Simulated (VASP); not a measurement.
A run of VASP 6.6.1 is set up as follows.

File INCAR:

```
PREC     = Accurate       # precision mode
ENCUT    = 520            # plane-wave cutoff, eV
EDIFF    = 1E-6           # SCF threshold, eV
ISMEAR   = 0              # smearing method
SIGMA    = 0.05           # smearing width, eV
LREAL    = F              # projectors in reciprocal space
LASPH    = T              # aspherical terms in the spheres
NELM     = 100            # most SCF steps
ALGO     = Fast           # electronic algorithm
ISIF     = 2              # what is computed and relaxed
LWAVE    = F              # write WAVECAR
LCHARG   = F              # write CHGCAR
NBANDS   = 25             # bands
```

The input KPOINTS:

```
regular mesh
0
Gamma
  6 6 6
```

POSCAR

```
RbIO3
1.0
    3.1399129927      1.8128296116      2.7007740422
   -3.1399129927      1.8128296116      2.7007740422
    0.0000000000     -3.6256592232      2.7007740422
Rb I O
1 1 3
Direct
    0.5156429500      0.5156429500      0.5156429500
    0.0010502000      0.0010502000      0.0010502000
    0.0365325900      0.6019416700      0.0365325900
    0.0365325900      0.0365325900      0.6019416700
    0.6019416700      0.0365325900      0.0365325900
```

Potentials or basis: VASP PAW LDA potentials, release 64 (Rb_sv, I, O).

The run is started by

```console
$ cat potpaw_LDA.64/Rb_sv/POTCAR potpaw_LDA.64/I/POTCAR potpaw_LDA.64/O/POTCAR > POTCAR
$ mpirun -np 1 vasp_std > vasp.out
```

Problem. Predict the pressure.

Solution. -1.6 GPa.

Problem. Predict the band gap on the k mesh.

Solution. 2.70 eV, direct.

Forces on the atoms (eV/Å):
```
Rb   0.000  0.000 -0.073
I    0.000  0.000  0.322
O    0.440 -0.254 -0.083
O    0.000  0.508 -0.083
O   -0.440 -0.254 -0.083
```

Caveat: spin-orbit coupling is left out, which moves the levels of the heavy elements. A k mesh can miss the band edges.

Cost: the LDA single point behind this (5 atoms in its input) needed 50 s on one MPI rank of AMD EPYC 9R45 (Zen 5). The host was shared, so the time is rough.
